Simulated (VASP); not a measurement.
ZnPPt5, 7 atoms in the cell. The structure is tetragonal, space group P4/mmm (No. 123). Conventional cell: a = 3.892 Å, b = 3.892 Å, c = 6.944 Å, α = 90.00°, β = 90.00°, γ = 90.00°. Zn (site symmetry 4/mmm) has 12 Pt at 2.75 to 2.80 Å as nearest neighbours. Around P (site symmetry 4/mmm) lie 8 Pt at 2.43 Å. Pt (site symmetry 2mm) is surrounded by 2 P at 2.43 Å and 4 Pt at 2.75 Å. Pt (site symmetry 4/mmm) is surrounded by 4 Zn at 2.75 Å and 8 Pt at 2.80 Å. The cell comes from a database or a generator and needn't be the stable form of this composition.

| Item | Value |
| --- | --- |
| Program | VASP 6.6.1 |
| Task | single point |
| Functional | PBE |
| Potentials or basis | VASP PAW PBE potentials, release 64 (Zn, P, Pt) |
| Cutoff | 520 eV |
| k mesh | 4 × 4 × 2 |
| Occupations | gaussian, width 0.136057 eV |
| Spin | no spin polarisation |
| Dipole correction | no |
| Further INCAR settings | ALGO = Normal; EDIFF = 1e-06; NBANDS = 42 |

Potentials or basis: VASP PAW PBE potentials, release 64 (Zn, P, Pt).

The run is started by

```console
$ cat potpaw_PBE.64/Zn/POTCAR potpaw_PBE.64/P/POTCAR potpaw_PBE.64/Pt/POTCAR > POTCAR
$ mpirun -np 1 vasp_std > vasp.out
```

Hardware: 1 thread of Intel(R) Xeon(R) Platinum 8488C (Sapphire Rapids), with other jobs on the host.

Estimate the wall time of this run.

It took 44 s on 1 thread of Intel(R) Xeon(R) Platinum 8488C (Sapphire Rapids), with other jobs on the host, peak memory 0.23 GiB. Counts: scf iterations 13, k points 12.
